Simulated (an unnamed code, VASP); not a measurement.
# ZnPS3 (ZnPS3 monolayer (from C2/m)): VASP beside the unnamed code, part 2 of 2

Aim: how closely do two programs agree when they are given the same cell, functional and k mesh? The cell is taken from a series of runs on this material, whose earlier steps may have relaxed, scaled, displaced or heated it; both programs get it as it stands.

VASP 6.6.1 and the unnamed code.

So far: The structure; VASP: single point, PBE0.

## 3. The unnamed code: single point, PBE0

Level of this step: the unnamed code beside VASP: Kohn-Sham DFT, plane waves, PBE0 (unnamed code).

The unnamed code runs on its default PAW (the set named soft_2) files.

The same cell, functional and mesh now go to the unnamed code.

input.yaml

```yaml
crystal:
  lattice:
    - [5.9063822718, -2.53672e-05, 0.0]
    - [-2.9528956984, 5.1152476515, 0.0]
    - [0.0, 0.0, 33.0]
  atoms:
    - { symbol: Zn, position: [-0.0002414566, 0.0002414566, 0.5] }
    - { symbol: Zn, position: [0.6663234566, 0.3336765434, 0.5] }
    - { symbol: P, position: [0.3331333213, 0.6670513213, 0.4667735712] }
    - { symbol: P, position: [0.3329486787, 0.6668666787, 0.5332264288] }
    - { symbol: S, position: [-0.0010934084, 0.6670230313, 0.4515909098] }
    - { symbol: S, position: [0.6673325525, 1.0012505525, 0.4515895148] }
    - { symbol: S, position: [0.3331050313, 0.3328245916, 0.4515909098] }
    - { symbol: S, position: [0.3329769687, 1.0010934084, 0.5484090902] }
    - { symbol: S, position: [-0.0012505525, 0.3326674475, 0.5484104852] }
    - { symbol: S, position: [0.6671754084, 0.6668949687, 0.5484090902] }
  periodic: [true, true, false]
basis:
  ecutwfc: 420
  xc_grid: 2
hamiltonian:
  xc: pbe0
kpoints:
  mp_grid: { grid: [2, 2, 1] }
scf:
  occupations: { method: fixed }
  max_iter: 100
output:
  forces: true
  eigenvalues: true
  write_potential: true
  volumetric_format: npy
```

Started as:

```bash
$ dft run input.yaml --threads 4 --pin off --max-ram 9420MiB --backend cpu --events-out ev --progress --plain --runs-dir out
```

Numbers of over 12 decimals in the logs are rounded to 6 here.

The program printed:

```text
Engine: dft, aarch64-unknown-linux-gnu
Pseudopotentials: kind: paw
Pseudopotential: Zn, paw, valence charge 12, recommended cutoff 420 eV (normal), Zn.paw
Pseudopotential: P, paw, valence charge 5, recommended cutoff 420 eV (normal), P.paw
Pseudopotential: S, paw, valence charge 6, recommended cutoff 420 eV (normal), S.paw
Functional definition: PBE0
  parameter a = 0.25
  parameter kappa = 0.804
  parameter beta = 0.066725
  exchange = (1 - a)*pbe_x(kappa = kappa, mu = beta*pi^2/3) + a*exact_x
  correlation = pbe_c(beta = beta)
davidson cushion auto → on  (no smearing: the cushion is to keep the highest requested band from converging to the state above it; pin scf.eigensolver.cushion to override)
Crystal: 10 atoms, lattice volume = 997.014 Å³
Basis set: ecut = 420 eV, 19323 PW (Γ), exchange–correlation on 80×80×450 points (8 copies of the dense FFT grid, shifted against one another)
Bands: 45, of which v1, the nominal top of the filled ones, is band 35 counted from 1 (34 counted from 0)
Symmetry: 4 space group operations
Space group: C2/m (ITA 12), of the structure as read, at distance tolerance 1.0e-4 Å
k-points: 3 of 4
Non-local potential: Zn, projectors of the file, l = 0: 2, l = 1: 2, l = 2: 3, l = 3: 1
Non-local potential: P, projectors of the file, l = 0: 2, l = 1: 2, l = 2: 2
Non-local potential: S, projectors of the file, l = 0: 2, l = 1: 2, l = 2: 2
PAW form: soft (Blöchl's): semilocal exchange-correlation on the pseudo side does not see the compensation charge
PAW frozen core: Zn, regenerated for the run's functional, and the local potential with it (the file was generated under x = pbe(κ = 0.804, μ = 0.219515), c = pbe(β = 0.066725))
PAW frozen core: P, regenerated for the run's functional, and the local potential with it (the file was generated under x = pbe(κ = 0.804, μ = 0.219515), c = pbe(β = 0.066725))
PAW frozen core: S, regenerated for the run's functional, and the local potential with it (the file was generated under x = pbe(κ = 0.804, μ = 0.219515), c = pbe(β = 0.066725))
PAW one-centre angular grid: Zn, 590 points (default); XC on 64 Gauss nodes
PAW one-centre angular grid: P, 110 points (default); XC on 64 Gauss nodes
PAW one-centre angular grid: S, 110 points (default); XC on 64 Gauss nodes
Initial density: superposition of atomic densities (neutral atoms: chi_scale 0, normalization atom), corrected by the library's trained network
Initial wavefunctions: pseudopotential atomic-orbital guess
Functional: x = pbe(κ = 0.804, μ = 0.219515), c = pbe(β = 0.066725), warm-up for x = 0.75 pbe(κ = 0.804, μ = 0.219515) + 0.25 exact, c = pbe(β = 0.066725)
SCF iter   1: F=—  HF=-13565.677729 eV  |F-HF|=—  |Δ(HF+E_count)|=         —  Δρ=9.72e-4  dr2=1.60e-2  ethr=1.77e-3  ⟨swp⟩=14.3  Hψ=810  notcnv=0
preconditioner: auto → none  [insulator: Δε(μ)=2.584 eV  Ē_g=10.112 eV  n_scr=96 (ndim 8)  ℏωp=9.8 eV  f_vac=0.781]
SCF iter   2: F=—  HF=-13565.682216 eV  |F-HF|=—  |Δ(HF+E_count)|=   4.49e-3  Δρ=7.22e-4  dr2=1.29e-2  ethr=2.29e-5  ⟨swp⟩=6.3  Hψ=542  notcnv=0  defer=1
iter 3 solved again at ethr=9.06e-7 eV; its pass at ethr=1.85e-5 eV (dr2=6.34e-4 eV) is discarded
SCF iter   3: F=-13565.681100 eV  HF=-13565.679669 eV  |F-HF|=1.43e-3  |Δ(HF+E_count)|=   2.55e-3  Δρ=3.08e-4  dr2=5.81e-4  ethr=9.06e-7  ⟨swp⟩=4.0  Hψ=737  notcnv=0
SCF 1 stopped early in 3 iterations: F = -13565.681100 eV  dr2 = 5.81e-4
  greatest PAW one-centre occupation: 0.988 electrons in one spin orbital (limit 2), on the Zn atom at site 1 (counted from 0), in its partial waves of l = 2
Initial density: handed on by an earlier stage of this run
Initial wavefunctions: those handed on with the density
Functional: x = 0.75 pbe(κ = 0.804, μ = 0.219515) + 0.25 exact, c = pbe(β = 0.066725)
Frozen-core exchange: fock
SCF iter   1: F=—  HF=-13571.867553 eV  |F-HF|=—  |Δ(HF+E_count)|=         —  Δρ=5.81e-3  dr2=2.00e-1  ethr=8.30e-6  ⟨swp⟩=13.3  Hψ=807  notcnv=0
preconditioner: auto → none  [insulator: Δε(μ)=4.512 eV  Ē_g=12.987 eV  n_scr=96 (ndim 8)  ℏωp=9.8 eV  f_vac=0.780]
SCF iter   2: F=—  HF=-13571.814609 eV  |F-HF|=—  |Δ(HF+E_count)|=   5.29e-2  Δρ=1.10e-3  dr2=3.10e-2  ethr=8.30e-6  ⟨swp⟩=5.0  Hψ=599  notcnv=0
SCF iter   3: F=—  HF=-13571.850783 eV  |F-HF|=—  |Δ(HF+E_count)|=   3.62e-2  Δρ=1.56e-3  dr2=1.29e-2  ethr=8.30e-6  ⟨swp⟩=5.7  Hψ=530  notcnv=0
SCF iter   4: F=—  HF=-13571.848953 eV  |F-HF|=—  |Δ(HF+E_count)|=   1.83e-3  Δρ=6.93e-4  dr2=2.74e-3  ethr=8.30e-6  ⟨swp⟩=3.3  Hψ=303  notcnv=0
SCF iter   5: F=—  HF=-13571.852551 eV  |F-HF|=—  |Δ(HF+E_count)|=   3.60e-3  Δρ=2.39e-4  dr2=7.69e-4  ethr=3.08e-6  ⟨swp⟩=4.7  Hψ=343  notcnv=0  defer=6
SCF iter   6: F=—  HF=-13571.852336 eV  |F-HF|=—  |Δ(HF+E_count)|=   2.15e-4  Δρ=6.22e-5  dr2=1.43e-4  ethr=9.57e-7  ⟨swp⟩=4.3  Hψ=423  notcnv=0
SCF iter   7: F=-13571.852297 eV  HF=-13571.852297 eV  |F-HF|=1.82e-7  |Δ(HF+E_count)|=   3.91e-5  Δρ=1.85e-5  dr2=1.10e-5  ethr=1.93e-7  ⟨swp⟩=4.0  Hψ=374  notcnv=0
SCF 2 stopped early in 7 iterations: F = -13571.852297 eV  dr2 = 1.10e-5
  Residual-converged pass: ⟨swp⟩=7.0  Hψ=665  notcnv=0  max |occ|·‖R‖ = 6.5e-6 eV (tolerance 6.7e-6 eV)  dr2=1.11e-5  dr2_onsite=1.32e-7  max |Δocc| = 0.0e0
  greatest PAW one-centre occupation: 0.990 electrons in one spin orbital (limit 2), on the Zn atom at site 0 (counted from 0), in its partial waves of l = 2
hybrid outer 1: dexx = +5.971e-2 eV, tail = 1.11e-4 eV
Frozen-core exchange: fock
SCF iter   1: F=—  HF=-13571.851035 eV  |F-HF|=—  |Δ(HF+E_count)|=         —  Δρ=3.05e-5  dr2=7.48e-6  ethr=7.94e-7  ⟨swp⟩=4.7  Hψ=323  notcnv=0
preconditioner: auto → none  [insulator: Δε(μ)=4.518 eV  Ē_g=12.865 eV  n_scr=96 (ndim 8)  ℏωp=9.8 eV  f_vac=0.780]
SCF iter   2: F=—  HF=-13571.851035 eV  |F-HF|=—  |Δ(HF+E_count)|=   1.55e-7  Δρ=9.57e-6  dr2=1.31e-6  ethr=7.61e-9  ⟨swp⟩=7.0  Hψ=518  notcnv=0
SCF iter   3: F=—  HF=-13571.851039 eV  |F-HF|=—  |Δ(HF+E_count)|=   3.85e-6  Δρ=9.05e-6  dr2=6.78e-7  ethr=9.18e-10  ⟨swp⟩=8.0  Hψ=503  notcnv=0
SCF iter   4: F=—  HF=-13571.851039 eV  |F-HF|=—  |Δ(HF+E_count)|=   1.94e-7  Δρ=1.80e-6  dr2=5.08e-8  ethr=8.86e-10  ⟨swp⟩=3.7  Hψ=350  notcnv=0
SCF iter   5: F=—  HF=-13571.851039 eV  |F-HF|=—  |Δ(HF+E_count)|=   1.57e-7  Δρ=8.74e-7  dr2=1.45e-8  ethr=3.60e-11  ⟨swp⟩=6.0  Hψ=506  notcnv=0  defer=10
SCF iter   6: F=-13571.851039 eV  HF=-13571.851039 eV  |F-HF|=1.84e-10  |Δ(HF+E_count)|=   2.56e-9  Δρ=2.07e-7  dr2=1.38e-9  ethr=1.76e-11  ⟨swp⟩=5.0  Hψ=368  notcnv=0  defer=6
SCF 3 converged in 6 iterations: F = -13571.851039 eV  dr2 = 1.38e-9
  Residual-converged pass: ⟨swp⟩=4.0  Hψ=427  notcnv=0  max |occ|·‖R‖ = 9.5e-7 eV (tolerance 9.9e-7 eV)  dr2=1.40e-9  dr2_onsite=3.12e-10  max |Δocc| = 0.0e0
hybrid outer 2: dexx = +4.777e-6 eV, tail = 5.26e-8 eV, Δε = 3.12e-3 eV (about 8.23e-5 eV left of the loop's levels), ΔF = 3.83e-3 eV/Å (tail 5.77e-4)
hybrid SCF converged: 2 outer / 13 inner (+3 warm-up), last move |dexx| = 4.78e-6 eV, tail = 5.26e-8 eV
Stability not checked: this state was not tested for a lower state beside it, because the functional holds exact exchange (a hybrid, or Hartree-Fock), whose exchange loop this test does not read (fock_operator; see scf.lower_state_search)
Free energy (F): -13571.851039 eV
Frozen-core exchange: fock
Harris-Foulkes:  -13571.851039 eV  (|F-HF|=1.84e-10)
Internal energy: -13571.851039 eV  (E = F + TS)
E sigma→0 (E₀):  -13571.851039 eV
Fermi energy:    -7.419378 eV
--- Per-component energies (eV) ---
  E_band       = -978.091305
  E_kinetic    = 1048.611584
  E_local      = -103291.071854  (includes V_loc(G=0)·N_el)
  E_nonlocal   = 1479.120412
  E_hartree    = 50770.512933
  E_xc         = -754.609659
  E_vxc        = -581.171891  (∫ρ·V_xc dr)
  E_exx        = -197.153274  (= α·E_x^exact, valence–valence)
  E_paw        = -8443.584742  (= ΣΔE_a)
  E_vpaw       = -780.298820  (= ΣTr[D̂ρ^β])
  E_aug_tail   = -0.000728  (compensation charges beyond the density's cutoff)
  E_ewald      = 45815.831232
  E_core_change = 0.493054  (= ΣΔE_core)
  E_smearing   = -0.000000  (= −TS)
  E_closure    = 0.000004  (closes the sum)
  Σ components = -13571.851039   (vs F -13571.851039, Δ=-3.64e-12)
--- Forces (eV/Å), atoms counted from 1 ---
  atom   1  Zn    -0.00123248     0.00071162     0.00000000
  atom   2  Zn     0.00123248    -0.00071162    -0.00000000
  atom   3  P     -0.00099360    -0.00172083     0.00771199
  atom   4  P      0.00099360     0.00172083    -0.00771199
  atom   5  S      0.33631789     0.00014474    -0.05812071
  atom   6  S     -0.16949984    -0.29356130    -0.05492426
  atom   7  S     -0.16801552     0.29134263    -0.05812071
  atom   8  S      0.16801552    -0.29134263     0.05812071
  atom   9  S      0.16949984     0.29356130     0.05492426
  atom  10  S     -0.33631789    -0.00014474     0.05812071
  max |Σ_I F_I| component: 5.07e-17 eV/Å
--- Band table (eV) ---
  k-point 0: bands = [... 31 lower, -8.0482, -8.0478, -7.4979, -7.4972, -2.9012, -1.8237, -1.3991, -1.3976, ... 6 higher]
  k-point 1: bands = [... 31 lower, -8.6222, -8.2328, -7.5679, -7.4200, -2.5471, -2.1924, -1.9919, -1.6520, ... 6 higher]
  k-point 2: bands = [... 31 lower, -8.6217, -8.2322, -7.5677, -7.4194, -2.5466, -2.1927, -1.9914, -1.6506, ... 6 higher]
  the weakly bound empty levels are not read free of the cell's end (exact_exchange)
```

Wall time 1.7 min (4 threads of Arm Neoverse V1, shared host); peak memory 2.6 GiB.

## 4. Comparison

Known differences besides the potentials themselves: exact exchange at q = 0 is treated differently, which shows on coarse meshes; VASP keeps PBE cores, the unnamed code makes them for the functional; fixed occupations in the unnamed code, narrow Gaussian smearing in VASP; the unnamed code cuts the interaction across the vacuum, VASP repeats the sheet with a dipole correction (LDIPOL); the cutoff is 420 eV in the unnamed code and 400 eV in VASP; VASP takes a coarser grid for exact exchange (PRECFOCK = Fast). Total energies have different zeros and are not compared.

Compared:

```
              quantity  unnamed  VASP  difference
gap on the k mesh (eV)   4.518  4.576      -0.058
```

Forces (eV/Å; atoms numbered as in POSCAR):

```
atom         unnamed x, y, z            VASP x, y, z
 Zn1    -0.001, 0.001, 0.000    -0.001, 0.001, 0.000
 Zn2    0.001, -0.001, 0.000    0.001, -0.001, 0.000
  P3   -0.001, -0.002, 0.008  -0.001, -0.002, -0.042
  P4    0.001, 0.002, -0.008     0.001, 0.002, 0.042
  S5    0.336, 0.000, -0.058    0.453, 0.000, -0.025
  S6  -0.169, -0.294, -0.055  -0.228, -0.394, -0.022
  S7   -0.168, 0.291, -0.058   -0.226, 0.392, -0.025
  S8    0.168, -0.291, 0.058    0.226, -0.392, 0.025
  S9     0.169, 0.294, 0.055     0.228, 0.394, 0.022
 S10    -0.336, 0.000, 0.058    -0.453, 0.000, 0.025
```

The forces differ by 56 meV/Å r.m.s., which is 27.3 % of the r.m.s. force of 0.203 eV/Å (both taken over all components). A gap on the mesh is an upper bound, since the band edges may lie between its points. Where the cell holds vacuum, a pressure given here is an average over it and none of the material.

## 5. What came out

```yaml
r_m_s_force_difference_single_point_pbe0: 27 % of the r.m.s. force
difference_in_gap_on_the_k_mesh_single_point_pbe0: -0.058 eV
```

The r.m.s. force difference is 27 % of the r.m.s. force (single point, PBE0), beyond the 3 % picked in this series as the mark of a large difference. What causes the difference of the single point, PBE0 pair stays open here. Such differences can come from data sets, numerical settings and the points named under the comparisons, not from the functional's error against experiment.

[Lines on the potential files, build, host, timing and source positions are cut from VASP's logs without a mark.]

[Logs are printed without paths, hosts, clocks, repeated set-up lines and the standing remarks that a program may print on its own settings, such as how far it seeks lower states.]

[Hosts, paths, dates, database ids (printed as entryN), source tags and the programs' standing remarks are cut or masked in the printed files.]

[VASP runs that did not converge can be left out without a line of their own.]
